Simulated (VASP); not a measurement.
Write the native input for VASP 6.6.1 that does the following.

* Task: single point
* Functional: PBE
* Potentials or basis: VASP PAW PBE potentials, release 64 (Na_pv, Ge_d, Au)
* Cutoff: 520 eV
* k mesh: 3 × 2 × 3
* Occupations: fermi-dirac, width 0.05 eV
* Spin: no spin polarisation
* Dipole correction: no
* Further INCAR settings: ALGO = Fast; EDIFF = 1e-06; NBANDS = 72

The structure of Na3Ge4Au4 (a cell with a defect) lies in POSCAR:

```
Na3Ge4Au4
1.0
   -2.2187942500      3.6317580000      3.7787751500
    8.8751780000      0.0000000000     -0.0000005900
    2.2187942500      3.6317580000     -3.7787751500
Na Ge Au
3 4 4
Direct
    0.2228727881      0.3548161918      0.7736850773
    0.5883086054      0.7973631202      0.4081289325
    0.2220532531      0.8722656537      0.7744231091
    0.6416529702      0.1654387405      1.0046549611
   -0.0079268278      0.1653634807      0.3550598141
    0.6445914582      0.6553434675      1.0047398024
   -0.0085274807      0.6551928112      0.3517714414
    0.1963954017     -0.0004126902      0.2058918652
    0.7905048230     -0.0003063337      0.8000576539
    0.2037163066      0.5014429064      0.1964474708
    0.8002072109      0.5015138750      0.7928446940
```

The input as run:

INCAR

```
SYSTEM = Na3Ge4Au4
PREC = Accurate
ENCUT = 520
EDIFF = 1E-6
ISMEAR = -1
SIGMA = 0.05
LREAL = .FALSE.
LASPH = .TRUE.
NELM = 80
ALGO = Fast
ISIF = 2
LWAVE = .FALSE.
LCHARG = .FALSE.
GGA = PE
NBANDS = 72
```

KPOINTS

```
regular mesh
0
G
  3 2 3
  0 0 0
```

Potentials or basis: VASP PAW PBE potentials, release 64 (Na_pv, Ge_d, Au).

Launch:

```sh
$ cat potpaw_PBE.64/Na_pv/POTCAR potpaw_PBE.64/Ge_d/POTCAR potpaw_PBE.64/Au/POTCAR > POTCAR
$ mpirun -np 1 vasp_std > vasp.out
```

Results of the run:

| Property | Result |
| --- | --- |
| Pressure | 0.1 GPa |
| Largest force | 0.005 eV/Å |
| Band gap on the k mesh | none (metal or under the smearing width) |

Caveat: the k mesh is coarse (spacing up to 0.41 Å⁻¹), so the values aren't converged.

Wall time 3.1 min on 1 thread of Intel(R) Xeon(R) 6975P-C (Granite Rapids), on a shared host, peak memory 0.42 GiB.
